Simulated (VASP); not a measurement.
# LiMg2 (R32) in VASP: a series of runs

Runs on LiMg2. Level: r2SCAN+D4. Tasks: single point.

Program: VASP 6.6.1. These are calculated values, not measurements. Logs are shortened: lines on timing, memory, paths and dates and some standing lists are left out, and cuts for length are marked.

## 1. The cell of the first run

Symmetry: R32, No. 155, trigonal system. The conventional cell has a = 5.422 Å, b = 5.422 Å, c = 15.151 Å, α = 90.00°, β = 90.00°, γ = 120.00°. Li (site symmetry 3) has 9 Mg at 3.09 to 3.13 Å and 3 Li at 3.13 Å within 4.1 Å. Mg (site symmetry 2) has 4 Li at 3.09 to 3.12 Å and 8 Mg at 3.10 to 3.14 Å within 4.1 Å. Within 4.1 Å of Mg (site symmetry 32) lie 6 Mg at 3.11 Å and 6 Li at 3.13 Å.

## 2. Single point, r2SCAN+D4

Input file POSCAR:

```
LiMg2
1.0
    5.9419770000      0.0000000000      0.0000000000
    3.4680394362      4.8249137959      0.0000000000
    3.4680394362      1.7782106369      4.4852826074
Li Mg
2 4
Direct
    0.8337670000      0.8337670000      0.8337670000
    0.1662330000      0.1662330000      0.1662330000
    0.3304150000      0.0000000000      0.6695850000
    1.0000000000      0.6695850000      0.3304150000
    0.5000000000      0.5000000000      0.5000000000
    0.6695850000      0.3304150000      0.0000000000
```

Input file INCAR.step1:

```
SYSTEM = LiMg2
PREC = Accurate ; ENCUT = 830
ISMEAR = 1 ; SIGMA = 0.02
LREAL = .FALSE. ; LASPH = .TRUE.
NELM = 120 ; NBANDS = 32
GGA = PE ; ALGO = Normal
EDIFF = 1E-5 ; LWAVE = .TRUE.
LCHARG = .FALSE. ; GGA_COMPAT = .FALSE.
```

Input file INCAR.step2:

```
SYSTEM = LiMg2
PREC = Accurate ; ENCUT = 830
EDIFF = 1E-6 ; ISMEAR = 1
SIGMA = 0.02 ; LREAL = .FALSE.
LASPH = .TRUE. ; NELM = 120
ALGO = Normal ; ISIF = 2
LWAVE = .FALSE. ; LCHARG = .FALSE.
METAGGA = R2SCAN ; LMIXTAU = .TRUE.
IVDW = 13 ; VDW_S6 = 1.0
VDW_S8 = 0.6018749 ; VDW_A1 = 0.51559235
VDW_A2 = 5.77342911 ; NBANDS = 32
ISTART = 1 ; GGA_COMPAT = .FALSE.
```

Input file KPOINTS:

```
Automatic mesh
0
G
  2 2 2
  0 0 0
```

Potentials or basis: VASP PAW PBE potentials, release 64 (Li_sv, Mg_sv).

Command:

```console
$ cat potpaw_PBE.64/Li_sv/POTCAR potpaw_PBE.64/Mg_sv/POTCAR > POTCAR
$ cp INCAR.step1 INCAR
$ mpirun -np 1 vasp_std > vasp.out
$ cp INCAR.step2 INCAR
$ mpirun -np 1 vasp_std > vasp.out
```

OUTCAR:

```text
SYSTEM = LiMg2
   PREC = Accurate
   ENCUT = 830
   EDIFF = 1E-6
   ISMEAR = 1
   LREAL = .FALSE.
   LASPH = .TRUE.
   NELM = 120
   ISIF = 2
   METAGGA = R2SCAN
   IVDW = 13
   ISTART = 1

 ion  position               nearest neighbor table
   1  0.834  0.834  0.834-
   2  0.166  0.166  0.166-
   3  0.330  0.000  0.670-
   4  0.000  0.670  0.330-
   5  0.500  0.500  0.500-
   6  0.670  0.330  0.000-

  LATTYP: Found a trigonal (rhomboedric) cell.
 ALAT       =     5.9419770000
 COS(alpha) =     0.5836507674

  Lattice vectors:

 A1 = (   5.9419770000,   0.0000000000,   0.0000000000)
 A2 = (   3.4680394362,   4.8249137959,   0.0000000000)
 A3 = (   3.4680394362,   1.7782106369,   4.4852826074)

Analysis of symmetry for initial positions (statically):
=====================================================================
 Subroutine PRICEL returns:
 Original cell was already a primitive cell.

 Routine SETGRP: Setting up the symmetry group for a
 trigonal (rhombohedral) supercell.

 Subroutine GETGRP returns: Found  6 space group operations
 (whereof  6 operations were pure point group operations)
 out of a pool of 12 trial point group operations.

The static configuration has the point symmetry D_3 .

Analysis of symmetry for dynamics (positions and initial velocities):
=====================================================================
 Subroutine PRICEL returns:
 Original cell was already a primitive cell.

 Routine SETGRP: Setting up the symmetry group for a
 trigonal (rhombohedral) supercell.

 Subroutine GETGRP returns: Found  6 space group operations
 (whereof  6 operations were pure point group operations)
 out of a pool of 12 trial point group operations.

The dynamic configuration has the point symmetry D_3 .

 Subroutine INISYM returns: Found  6 space group operations
 (whereof  6 operations are pure point group operations),
 and found     1 'primitive' translations

----------------------------------------------------------------------------------------

                                     Primitive cell

  volume of cell :     128.5909

  direct lattice vectors                    reciprocal lattice vectors
     5.941977000  0.000000000  0.000000000     0.168294155 -0.120966051 -0.082168211
     3.468039436  4.824913796  0.000000000     0.000000000  0.207257589 -0.082168211
     3.468039436  1.778210637  4.485282607     0.000000000  0.000000000  0.222951392

  length of vectors
     5.941977000  5.941977000  5.941977000     0.222951392  0.222951392  0.222951392

  position of ions in fractional coordinates (direct lattice)
     0.833767000  0.833767000  0.833767000
     0.166233000  0.166233000  0.166233000
     0.330415000  0.000000000  0.669585000
     1.000000000  0.669585000  0.330415000
     0.500000000  0.500000000  0.500000000
     0.669585000  0.330415000  0.000000000

  ion indices of the primitive-cell ions
   primitive index   ion index
                 1           1
                 2           2
                 3           3
                 4           4
                 5           5
                 6           6

----------------------------------------------------------------------------------------

 KPOINTS: Automatic mesh

Automatic generation of k-mesh.
 Grid dimensions read from file:
 generate k-points for:    2    2    2

 Generating k-lattice:

  Cartesian coordinates                     Fractional coordinates (reciprocal lattice)
     0.084147078 -0.060483025 -0.041084106     0.500000000 -0.000000000  0.000000000
     0.000000000  0.103628794 -0.041084106     0.000000000  0.500000000  0.000000000
     0.000000000  0.000000000  0.111475696     0.000000000  0.000000000  0.500000000

  Length of vectors
     0.111475696  0.111475696  0.111475696

  Shift w.r.t. Gamma in fractional coordinates (k-lattice)
     0.000000000  0.000000000  0.000000000

 Subroutine IBZKPT returns following result:
 ===========================================

 Found      4 irreducible k-points:

 Following reciprocal coordinates:
            Coordinates               Weight
  0.000000  0.000000  0.000000      1.000000
  0.500000 -0.000000  0.000000      3.000000
  0.500000  0.500000  0.000000      3.000000
  0.500000  0.500000  0.500000      1.000000
   k-points           NKPTS =      4   k-points in BZ     NKDIM =      4   number of bands    NBANDS=     32
   number of dos      NEDOS =    301   number of ions     NIONS =      6
   total plane-waves  NPLWV = 175616
   dimension x,y,z NGX =    56 NGY =   56 NGZ =   56
   dimension x,y,z NGXF=   112 NGYF=  112 NGZF=  112
   ions per type =               2   4
   NGX,Y,Z   is equivalent  to a cutoff of  15.67, 15.67, 15.67 a.u.
   NGXF,Y,Z  is equivalent  to a cutoff of  31.34, 31.34, 31.34 a.u.
 SYSTEM =  LiMg2
   PREC   = accura    normal or accurate (medium, high low for compatibility)
   ISTART =      1    job   : 0-new  1-cont  2-samecut
   ICHARG =      0    charge: 1-file 2-atom 10-const
   ISPIN  =      1    spin polarized calculation?
   LNONCOLLINEAR =      F non collinear calculations
   LSORBIT =      F    spin-orbit coupling
   LASPH  =      T    aspherical Exc in radial PAW
   ENCUT  =  830.0 eV  61.00 Ry    7.81 a.u.  13.96 13.96 13.96*2*pi/ulx,y,z
   NELM   =    120;   NELMIN=  2; NELMDL=  0     # of ELM steps
   EDIFF  = 0.1E-05   stopping-criterion for ELM
   LREAL  =      F    real-space projection
   EDIFFG = 0.1E-04   stopping-criterion for IOM
   NSW    =      0    number of steps for IOM
   IBRION =     -1    ionic relax: 0-MD 1-quasi-New 2-CG
   NFREE  =      0    steps in history (QN), initial steepest desc. (CG)
   ISIF   =      2    stress and relaxation
   ISYM   =      2    0-nonsym 1-usesym 2-fastsym
   POTIM  = 0.5000    time-step for ionic-motion
   TEBEG  =    0.0;   TEEND  =   0.0 temperature during run
   PSTRESS=    0.0 pullay stress
   NELECT =      46.0000    total number of electrons
   NUPDOWN=      -1.0000    fix difference up-down
   EMIN   =  10.00;   EMAX   =-10.00  energy-range for DOS
   EFERMI =   0.00;   METHOD = LEGACY
   ISMEAR =     1;   SIGMA  =   0.02  broadening in eV -4-tet -1-fermi 0-gaus
   EFERMI_NEDOS =   21; number of points for ismear=-14 and -15
   IALGO  =     38    algorithm
   IMIX   =      4    mixing-type and parameters
     AMIX     =   0.40;   BMIX     =  1.00
     AMIX_MAG =   1.60;   BMIX_MAG =  1.00
  volume/ion in A,a.u.               =      21.43       144.63
  Fermi-wavevector in a.u.,A,eV,Ry     =   1.162137  2.196120 18.375517  1.350562
  Thomas-Fermi vector in A             =   2.298701
   LORBIT       =      0    0 simple, 1 ext, 2 COOP (PROOUT), +10 PAW based schemes
   METAGGA = R2SCAN    functional components
   LHFCALC =     F    Hartree Fock is set to
   AEXX    =    0.0000 exact exchange contribution
   IVDW    =    13    specifies the selected vdW correction
   LEPSILON=     F    determine dielectric tensor
   LRPA    =     F    only Hartree local field effects (RPA)
 non-spin polarized calculation
 Methfessel and Paxton  Order N= 1 SIGMA  =   0.02
  energy-cutoff  :      830.00
  volume of cell :      128.59
 maximum number of plane-waves:      7038
 NGX is ok and might be reduce to    56
   NGX = 27   NGY = 27   NGZ = 27

 number of electron      46.0000033 magnetization

 Free energy of the ion-electron system (eV)
  ---------------------------------------------------
  ext. energy  EPLUGINS =         0.00000000
  ---------------------------------------------------
  free energy    TOTEN  =       -20.83280994 eV

  energy without entropy =      -20.83324478  energy(sigma->0) =      -20.83295489

 E-fermi :   1.7580     XC(G=0):  -8.9271

 val. band max:        1.7412051205   @ k =   0.5000  -0.0000   0.0000
 cond. band min:       1.8812386224   @ k =   0.5000   0.5000   0.5000
 fundamental gap:      0.1400335019
 Fermi energy:         1.7580427648

 k-point     1 :       0.0000    0.0000    0.0000
  band No.  band energies     occupation
      1     -77.2540      2.00000
      2     -77.2511      2.00000
      3     -77.2511      2.00000
      4     -76.8430      2.00000
      5     -45.7779      2.00000
      6     -45.7703      2.00000
[... 24 lines left out ...]
     31       5.3277      0.00000
     32       5.8774      0.00000

 k-point     2 :       0.5000   -0.0000    0.0000
  band No.  band energies     occupation
      1     -77.2525      2.00000
      2     -77.2523      2.00000
      3     -77.2514      2.00000
      4     -76.8430      2.00000
      5     -45.7754      2.00000
      6     -45.7728      2.00000
[... 24 lines left out ...]
     31       8.2623      0.00000
     32       8.3128      0.00000

 k-point     3 :       0.5000    0.5000    0.0000
  band No.  band energies     occupation
      1     -77.2525      2.00000
      2     -77.2523      2.00000
      3     -77.2514      2.00000
      4     -76.8430      2.00000
      5     -45.7754      2.00000
      6     -45.7728      2.00000
[... 24 lines left out ...]
     31       7.4640      0.00000
     32       7.8522      0.00000

 k-point     4 :       0.5000    0.5000    0.5000
  band No.  band energies     occupation
      1     -77.2542      2.00000
      2     -77.2511      2.00000
      3     -77.2511      2.00000
      4     -76.8431      2.00000
      5     -45.7779      2.00000
      6     -45.7703      2.00000
[... 24 lines left out ...]
     31       6.6261      0.00000
     32       6.9144      0.00000

------------------------ aborting loop because EDIFF is reached ----------------------------------------

  DFT-D4 for vdW energy calculation

  Edisp (eV):   -0.11797

  FORCE on cell =-STRESS in cart. coord.  units (eV):
  Direction    XX          YY          ZZ          XY          YZ          ZX
  --------------------------------------------------------------------------------------
  -------------------------------------------------------------------------------------
  Total       1.76441    -0.96392    -1.48805     1.89790     0.66102     1.28918
  in kB      21.98364   -12.01001   -18.54036    23.64685     8.23593    16.06252
  external pressure =       -2.86 kB  Pullay stress =        0.00 kB

 VOLUME and BASIS-vectors are now :
 -----------------------------------------------------------------------------
  energy-cutoff  :      830.00
  volume of cell :      128.59
      direct lattice vectors                 reciprocal lattice vectors
     5.941977000  0.000000000  0.000000000     0.168294155 -0.120966051 -0.082168211
     3.468039436  4.824913796  0.000000000     0.000000000  0.207257589 -0.082168211
     3.468039436  1.778210637  4.485282607     0.000000000  0.000000000  0.222951392

 POSITION                                       TOTAL-FORCE (eV/Angst)
 -----------------------------------------------------------------------------------
     10.73730      5.50547      3.73968        -0.041025     -0.021035     -0.014288
      2.14076      1.09766      0.74560         0.041025      0.021035      0.014288
      4.28547      1.19066      3.00328         0.058903     -0.042338     -0.106791
      3.46804      3.81824      1.48200         0.000000     -0.072540      0.106791
      6.43903      3.30156      2.24264         0.000000      0.000000      0.000000
      5.12455      1.59422      0.00000        -0.058903      0.114878      0.000000
 -----------------------------------------------------------------------------------
    total drift:                                0.000000     -0.000000      0.000000

  FREE ENERGIE OF THE ION-ELECTRON SYSTEM (eV)
  ---------------------------------------------------
  free  energy   TOTEN  =       -20.9507799904 eV

  energy  without entropy=      -20.9512148333  energy(sigma->0) =      -20.95092494
```

It took 2.6 min on 1 thread of AMD EPYC 9R45 (Zen 5), shared host; peak memory 0.41 GiB.

Results:

* Free energy: -20.9508 eV
* Pressure: -0.3 GPa
* Largest force: 0.129 eV/Å
* Band gap on the k mesh: zero (bands 23 and 24 overlap by 1.48 eV)
* Dispersion energy per atom: -0.020 eV

Forces on the atoms (eV/Å):
```
Li  -0.041 -0.021 -0.014
Li   0.041  0.021  0.014
Mg   0.059 -0.042 -0.107
Mg   0.000 -0.073  0.107
Mg   0.000  0.000  0.000
Mg  -0.059  0.115  0.000
```

Caveat: the k points lie up to 0.70 Å⁻¹ apart, too coarse for converged energies and pressures of a metal; the PAW data sets were made with another functional, which shifts forces and pressure a little.

## 3. Single point, r2SCAN+D4

POSCAR is that of step 2.

INCAR.step1 is that of step 2.

INCAR.step2 is that of step 2.

KPOINTS is that of step 2.

Potentials or basis: VASP PAW PBE potentials, release 64 (Li_sv, Mg_sv).

Command:

```console
$ cat potpaw_PBE.64/Li_sv/POTCAR potpaw_PBE.64/Mg_sv/POTCAR > POTCAR
$ cp INCAR.step1 INCAR
$ mpirun -np 1 vasp_std > vasp.out
$ cp INCAR.step2 INCAR
$ mpirun -np 1 vasp_std > vasp.out
```

Wall time 5.5 min (1 thread of Intel Xeon Platinum 8259CL at 2.50GHz (Skylake/Cascade Lake), shared host); peak memory 0.43 GiB.

The run converged. Its results:

```
Free energy                : -20.9508 eV
Pressure                   : -0.3 GPa
Largest force              : 0.129 eV/Å
Band gap on the k mesh     : zero (bands 23 and 24 overlap by 1.48 eV)
Dispersion energy per atom : -0.020 eV
```

Forces in eV/Å, atoms in the order of the input:
```
Li  -0.041 -0.021 -0.014
Li   0.041  0.021  0.014
Mg   0.059 -0.042 -0.107
Mg   0.000 -0.073  0.107
Mg   0.000  0.000  0.000
Mg  -0.059  0.115  0.000
```

Stress tensor (GPa, compression positive):
```
 2.20  2.36  1.61
 2.36 -1.20  0.82
 1.61  0.82 -1.85
```

Levels at points of the mesh, in eV from the Fermi level:
| k point | band 18 | band 19 | band 20 | band 21 | band 22 | band 23 | band 24 | band 25 | band 26 | band 27 |
| --- | --- | --- | --- | --- | --- | --- | --- | --- | --- | --- |
| (0.00, 0.00, 0.00) | -43.71 | -6.46 | -1.11 | 0.15 | 0.58 | 0.58 | 0.63 | 0.75 | 1.14 | 1.14 |
| (0.50, 0.00, 0.00) | -43.71 | -4.82 | -4.35 | -0.91 | -0.70 | -0.39 | -0.02 | 0.28 | 1.88 | 3.14 |
| (0.50, 0.50, 0.00) | -43.71 | -4.36 | -4.07 | -2.24 | -1.53 | -1.50 | -0.90 | 3.76 | 4.36 | 4.66 |
| (0.50, 0.50, 0.50) | -43.71 | -5.63 | -4.11 | 0.12 | 0.12 | 0.35 | 0.64 | 0.72 | 0.72 | 4.21 |

Caveat: the k points lie up to 0.70 Å⁻¹ apart, too coarse for converged energies and pressures of a metal; the PAW data sets were made with another functional, which shifts forces and pressure a little.
